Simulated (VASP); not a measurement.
# LiGa3 (Pm-3m) in VASP: a series of runs

Runs on LiGa3. Level: PBEsol. Tasks: single point.

Everything below comes from runs of VASP 6.6.1. Logs are shortened: lines on timing, memory, paths and dates and some standing lists are left out, and cuts for length are marked.

### 1 The cell of the first run

Symmetry: Pm-3m, No. 221, cubic system. The conventional cell has a = 4.003 Å, b = 4.003 Å, c = 4.003 Å, α = 90.00°, β = 90.00°, γ = 90.00°. Within 3.7 Å of Li (site symmetry m-3m) lie 12 Ga at 2.83 Å. Ga (site symmetry 4/mmm) has 4 Li at 2.83 Å and 8 Ga at 2.83 Å within 3.7 Å.

### 2 Single point, PBEsol

INCAR reads:

```
SYSTEM = LiGa3
ALGO     = Normal         ! electronic algorithm
EDIFF    = 1E-6           ! SCF threshold, eV
ENCUT    = 520            ! plane-wave cutoff, eV
GGA      = PS             ! functional
ISIF     = 2              ! what is computed and relaxed
ISMEAR   = -1             ! smearing method
LASPH    = .True.         ! aspherical terms in the spheres
LCHARG   = .False.        ! write CHGCAR
LREAL    = .False.        ! projectors in reciprocal space
LWAVE    = .False.        ! write WAVECAR
NBANDS   = 29             ! bands
NELM     = 60             ! most SCF steps
PREC     = Accurate       ! precision mode
SIGMA    = 0.15           ! smearing width, eV
```

KPOINTS reads:

```
k-points
0
Gamma
  6 6 6
  0 0 0
```

POSCAR reads:

```
LiGa3
1.0
    4.0025253777      0.0000000000      0.0000000000
    0.0000000000      4.0025253777      0.0000000000
    0.0000000000      0.0000000000      4.0025253777
Li Ga
1 3
Direct
    0.0000000000      0.0000000000      0.0000000000
    0.5000000000      0.0000000000      0.5000000000
    0.0000000000      0.5000000000      0.5000000000
    0.5000000000      0.5000000000      0.0000000000
```

Potentials or basis: VASP PAW PBE potentials, release 64 (Li_sv, Ga_d).

On the command line:

```
$ cat potpaw_PBE.64/Li_sv/POTCAR potpaw_PBE.64/Ga_d/POTCAR > POTCAR
$ mpirun -np 1 vasp_std > vasp.out
```

OUTCAR:

```text
SYSTEM = LiGa3
   EDIFF = 1E-6
   ENCUT = 520
   GGA = PS
   ISIF = 2
   ISMEAR = -1
   LASPH = .True.
   LREAL = .False.
   NELM = 60
   PREC = Accurate

 ion  position               nearest neighbor table
   1  0.000  0.000  0.000-
   2  0.500  0.000  0.500-   3 2.83   4 2.83   4 2.83   3 2.83   4 2.83   4 2.83   3 2.83   3 2.83

   3  0.000  0.500  0.500-   2 2.83   4 2.83   4 2.83   2 2.83   2 2.83   4 2.83   4 2.83   2 2.83

   4  0.500  0.500  0.000-   2 2.83   3 2.83   2 2.83   3 2.83   2 2.83   2 2.83   3 2.83   3 2.83

  LATTYP: Found a simple cubic cell.
 ALAT       =     4.0025253777

  Lattice vectors:

 A1 = (   4.0025253777,   0.0000000000,   0.0000000000)
 A2 = (   0.0000000000,   4.0025253777,   0.0000000000)
 A3 = (   0.0000000000,   0.0000000000,   4.0025253777)

Analysis of symmetry for initial positions (statically):
=====================================================================
 Subroutine PRICEL returns:
 Original cell was already a primitive cell.

 Routine SETGRP: Setting up the symmetry group for a
 simple cubic supercell.

 Subroutine GETGRP returns: Found 48 space group operations
 (whereof 48 operations were pure point group operations)
 out of a pool of 48 trial point group operations.

The static configuration has the point symmetry O_h .

Analysis of symmetry for dynamics (positions and initial velocities):
=====================================================================
 Subroutine PRICEL returns:
 Original cell was already a primitive cell.

 Routine SETGRP: Setting up the symmetry group for a
 simple cubic supercell.

 Subroutine GETGRP returns: Found 48 space group operations
 (whereof 48 operations were pure point group operations)
 out of a pool of 48 trial point group operations.

The dynamic configuration has the point symmetry O_h .

 Subroutine INISYM returns: Found 48 space group operations
 (whereof 48 operations are pure point group operations),
 and found     1 'primitive' translations

----------------------------------------------------------------------------------------

                                     Primitive cell

  volume of cell :      64.1213

  direct lattice vectors                    reciprocal lattice vectors
     4.002525378  0.000000000  0.000000000     0.249842263  0.000000000  0.000000000
     0.000000000  4.002525378  0.000000000     0.000000000  0.249842263  0.000000000
     0.000000000  0.000000000  4.002525378     0.000000000  0.000000000  0.249842263

  length of vectors
     4.002525378  4.002525378  4.002525378     0.249842263  0.249842263  0.249842263

  position of ions in fractional coordinates (direct lattice)
     0.000000000  0.000000000  0.000000000
     0.500000000  0.000000000  0.500000000
     0.000000000  0.500000000  0.500000000
     0.500000000  0.500000000  0.000000000

  ion indices of the primitive-cell ions
   primitive index   ion index
                 1           1
                 2           2
                 3           3
                 4           4

----------------------------------------------------------------------------------------

 KPOINTS: k-points

Automatic generation of k-mesh.
 Grid dimensions read from file:
 generate k-points for:    6    6    6

 Generating k-lattice:

  Cartesian coordinates                     Fractional coordinates (reciprocal lattice)
     0.041640377  0.000000000  0.000000000     0.166666667  0.000000000  0.000000000
     0.000000000  0.041640377  0.000000000     0.000000000  0.166666667  0.000000000
     0.000000000  0.000000000  0.041640377     0.000000000  0.000000000  0.166666667

  Length of vectors
     0.041640377  0.041640377  0.041640377

  Shift w.r.t. Gamma in fractional coordinates (k-lattice)
     0.000000000  0.000000000  0.000000000

 Subroutine IBZKPT returns following result:
 ===========================================

 Found     20 irreducible k-points:

 Following reciprocal coordinates:
            Coordinates               Weight
  0.000000  0.000000  0.000000      1.000000
  0.166667  0.000000  0.000000      6.000000
  0.333333  0.000000  0.000000      6.000000
  0.500000  0.000000  0.000000      3.000000
  0.166667  0.166667  0.000000     12.000000
  0.333333  0.166667  0.000000     24.000000
[... 12 lines left out ...]
  0.500000  0.500000  0.333333      6.000000
  0.500000  0.500000  0.500000      1.000000
   k-points           NKPTS =     20   k-points in BZ     NKDIM =     20   number of bands    NBANDS=     29
   number of dos      NEDOS =    301   number of ions     NIONS =      4
   total plane-waves  NPLWV =  27000
   dimension x,y,z NGX =    30 NGY =   30 NGZ =   30
   dimension x,y,z NGXF=    60 NGYF=   60 NGZF=   60
   ions per type =               1   3
   NGX,Y,Z   is equivalent  to a cutoff of  12.46, 12.46, 12.46 a.u.
   NGXF,Y,Z  is equivalent  to a cutoff of  24.92, 24.92, 24.92 a.u.
 SYSTEM =  LiGa3
   PREC   = accura    normal or accurate (medium, high low for compatibility)
   ISTART =      0    job   : 0-new  1-cont  2-samecut
   ICHARG =      2    charge: 1-file 2-atom 10-const
   ISPIN  =      1    spin polarized calculation?
   LNONCOLLINEAR =      F non collinear calculations
   LSORBIT =      F    spin-orbit coupling
   LASPH  =      T    aspherical Exc in radial PAW
   ENCUT  =  520.0 eV  38.22 Ry    6.18 a.u.   7.44  7.44  7.44*2*pi/ulx,y,z
   NELM   =     60;   NELMIN=  2; NELMDL= -5     # of ELM steps
   EDIFF  = 0.1E-05   stopping-criterion for ELM
   LREAL  =      F    real-space projection
   EDIFFG = 0.1E-04   stopping-criterion for IOM
   NSW    =      0    number of steps for IOM
   IBRION =     -1    ionic relax: 0-MD 1-quasi-New 2-CG
   NFREE  =      0    steps in history (QN), initial steepest desc. (CG)
   ISIF   =      2    stress and relaxation
   ISYM   =      2    0-nonsym 1-usesym 2-fastsym
   POTIM  = 0.5000    time-step for ionic-motion
   TEBEG  =    0.0;   TEEND  =   0.0 temperature during run
   PSTRESS=    0.0 pullay stress
   NELECT =      42.0000    total number of electrons
   NUPDOWN=      -1.0000    fix difference up-down
   EMIN   =  10.00;   EMAX   =-10.00  energy-range for DOS
   EFERMI =   0.00;   METHOD = LEGACY
   ISMEAR =    -1;   SIGMA  =   0.15  broadening in eV -4-tet -1-fermi 0-gaus
   EFERMI_NEDOS =   21; number of points for ismear=-14 and -15
   IALGO  =     38    algorithm
   IMIX   =      4    mixing-type and parameters
     AMIX     =   0.40;   BMIX     =  1.00
     AMIX_MAG =   1.60;   BMIX_MAG =  1.00
  volume/ion in A,a.u.               =      16.03       108.18
  Fermi-wavevector in a.u.,A,eV,Ry     =   1.421752  2.686722 27.502526  2.021379
  Thomas-Fermi vector in A             =   2.542528
   LORBIT       =      0    0 simple, 1 ext, 2 COOP (PROOUT), +10 PAW based schemes
   GGA     = PS    functional components
   LHFCALC =     F    Hartree Fock is set to
   AEXX    =    0.0000 exact exchange contribution
   IVDW    =     0    specifies the selected vdW correction
   LEPSILON=     F    determine dielectric tensor
   LRPA    =     F    only Hartree local field effects (RPA)
 non-spin polarized calculation
  energy-cutoff  :      520.00
  volume of cell :       64.12
 maximum number of plane-waves:      1755
 NGX is ok and might be reduce to    30
   NGX = 15   NGY = 15   NGZ = 15

 number of electron      41.9999976 magnetization

 Free energy of the ion-electron system (eV)
  ---------------------------------------------------
  ext. energy  EPLUGINS =         0.00000000
  ---------------------------------------------------
  free energy    TOTEN  =       -12.79480208 eV

  energy without entropy =      -12.65404389  energy(sigma->0) =      -12.72442298

 E-fermi :   5.5686     XC(G=0): -10.9688

 val. band max:        5.5540258713   @ k =   0.3333   0.1667   0.1667
 cond. band min:       5.5739459474   @ k =   0.5000   0.1667   0.1667
 fundamental gap:      0.0199200761
 Fermi energy:         5.5685547258

 k-point     1 :       0.0000    0.0000    0.0000
  band No.  band energies     occupation
      1     -40.2101      2.00000
      2      -9.6281      2.00000
      3      -9.5998      2.00000
      4      -9.5998      2.00000
      5      -9.5998      2.00000
      6      -9.4663      2.00000
[... 21 lines left out ...]
     28      12.6611      0.00000
     29      12.6611      0.00000

 k-point     2 :       0.1667    0.0000    0.0000
  band No.  band energies     occupation
      1     -40.2101      2.00000
      2      -9.6011      2.00000
      3      -9.5931      2.00000
      4      -9.5713      2.00000
      5      -9.5713      2.00000
      6      -9.4606      2.00000
[... 21 lines left out ...]
     28      12.4999      0.00000
     29      12.4999      0.00000

 k-point     3 :       0.3333    0.0000    0.0000
  band No.  band energies     occupation
      1     -40.2098      2.00000
      2      -9.5790      2.00000
      3      -9.5372      2.00000
      4      -9.4920      2.00000
      5      -9.4920      2.00000
      6      -9.4458      2.00000
[... 21 lines left out ...]
     28      13.2267      0.00000
     29      13.2267      0.00000

 k-point     4 :       0.5000    0.0000    0.0000
  band No.  band energies     occupation
      1     -40.2098      2.00000
      2      -9.5714      2.00000
      3      -9.4988      2.00000
      4      -9.4273      2.00000
      5      -9.4053      2.00000
      6      -9.4053      2.00000
[... 469 lines left out ...]
     28      15.0781      0.00000
     29      16.0404      0.00000

 k-point    19 :       0.5000    0.5000    0.3333
  band No.  band energies     occupation
      1     -40.2092      2.00000
      2      -9.5049      2.00000
      3      -9.5036      2.00000
      4      -9.5036      2.00000
      5      -9.4851      2.00000
      6      -9.4323      2.00000
[... 21 lines left out ...]
     28      16.7707      0.00000
     29      17.3282      0.00000

 k-point    20 :       0.5000    0.5000    0.5000
  band No.  band energies     occupation
      1     -40.2092      2.00000
      2      -9.5211      2.00000
      3      -9.5211      2.00000
      4      -9.5211      2.00000
      5      -9.5012      2.00000
      6      -9.4370      2.00000
[... 21 lines left out ...]
     28      17.4906      0.00000
     29      17.4906      0.00000

------------------------ aborting loop because EDIFF is reached ----------------------------------------

  FORCE on cell =-STRESS in cart. coord.  units (eV):
  Direction    XX          YY          ZZ          XY          YZ          ZX
  --------------------------------------------------------------------------------------
  -------------------------------------------------------------------------------------
  Total        0.1007958      0.1007958      0.1007958      0.0000000      0.0000000      0.0000000
  in kB        2.5185497      2.5185497      2.5185497      0.0000000      0.0000000      0.0000000
  external PRESSURE =       2.5185497 kB  Pullay stress =       0.0000000 kB

 VOLUME and BASIS-vectors are now :
 -----------------------------------------------------------------------------
  energy-cutoff  :      520.00
  volume of cell :       64.12
      direct lattice vectors                 reciprocal lattice vectors
     4.002525378  0.000000000  0.000000000     0.249842263  0.000000000  0.000000000
     0.000000000  4.002525378  0.000000000     0.000000000  0.249842263  0.000000000
     0.000000000  0.000000000  4.002525378     0.000000000  0.000000000  0.249842263

 POSITION                                       TOTAL-FORCE (eV/Angst)
 -----------------------------------------------------------------------------------
      0.00000      0.00000      0.00000         0.000000      0.000000      0.000000
      2.00126      0.00000      2.00126         0.000000      0.000000      0.000000
      0.00000      2.00126      2.00126         0.000000      0.000000      0.000000
      2.00126      2.00126      0.00000         0.000000      0.000000      0.000000
 -----------------------------------------------------------------------------------
    total drift:                                0.000000      0.000000     -0.000000

  FREE ENERGIE OF THE ION-ELECTRON SYSTEM (eV)
  ---------------------------------------------------
  free  energy   TOTEN  =       -12.7948020797 eV

  energy  without entropy=      -12.6540438864  energy(sigma->0) =      -12.72442298
```

Run time: 16 s. Hardware: 1 thread of Intel Xeon 8481C, shared host; peak memory 0.18 GiB.

Results:

* Free energy: -12.7948 eV
* Band gap on the k mesh: zero (bands 21 and 22 overlap by 5.83 eV)

Caveat: the cutoff is under 1.25 times the usual one of these potentials, so pressure, stress and relaxed cells hold a basis-set (Pulay) error; the PAW data sets were made with another functional, which shifts forces and pressure a little.

### 3 Single point, PBEsol

This run uses another cell than the first one, of 17.72 Å³/atom.

INCAR reads:

```
SYSTEM = LiGa3
  PREC = Accurate
  ENCUT = 520
  EDIFF = 1E-6
  ISMEAR = -1
  SIGMA = 0.15
  LREAL = .False.
  LASPH = .True.
  NELM = 100
  ALGO = Normal
  ISIF = 2
  LWAVE = .False.
  LCHARG = .False.
  GGA = PS
  NBANDS = 29
```

KPOINTS reads:

```
Automatic mesh
0
Gamma
  6 6 6
  0 0 0
```

POSCAR reads:

```
LiGa3
1.0
    4.1383065538      0.0000000000      0.0000000000
    0.0000000000      4.1383065538      0.0000000000
    0.0000000000      0.0000000000      4.1383065538
Li Ga
1 3
Direct
    0.0000000000      0.0000000000      0.0000000000
    0.5000000000      0.0000000000      0.5000000000
    0.0000000000      0.5000000000      0.5000000000
    0.5000000000      0.5000000000      0.0000000000
```

Potentials or basis: VASP PAW PBE potentials, release 64 (Li_sv, Ga_d).

On the command line:

```
$ cat potpaw_PBE.64/Li_sv/POTCAR potpaw_PBE.64/Ga_d/POTCAR > POTCAR
$ mpirun -np 1 vasp_std > vasp.out
```

Wall time 12 s (1 thread of Intel Xeon 8481C, shared host); peak memory 0.19 GiB.

It converged, with:

- Free energy: -12.7091 eV
- Band gap on the k mesh: zero (bands 21 and 22 overlap by 5.31 eV)

Levels at points of the mesh, in eV from the Fermi level:
```
           k point  band 17  band 18  band 19  band 20  band 21  band 22  band 23  band 24  band 25  band 26
(0.00, 0.00, 0.00)   -10.30    -1.96    -1.96    -1.84    -1.84    -1.84     3.06     5.57     5.57     5.57
(0.50, 0.00, 0.00)    -8.79    -7.37    -1.02    -0.01    -0.01     1.23     1.23     1.93     2.41     3.42
(0.50, 0.50, 0.00)    -6.82    -6.31    -6.31    -3.35     2.27     2.29     2.52     2.52     3.17     3.17
(0.50, 0.50, 0.50)    -4.81    -4.81    -4.81    -4.14    -3.04    -3.04    -3.04     2.32    10.51    10.51
```

Caveat: the cutoff is under 1.25 times the usual one of these potentials, so pressure, stress and relaxed cells hold a basis-set (Pulay) error; the PAW data sets were made with another functional, which shifts forces and pressure a little.
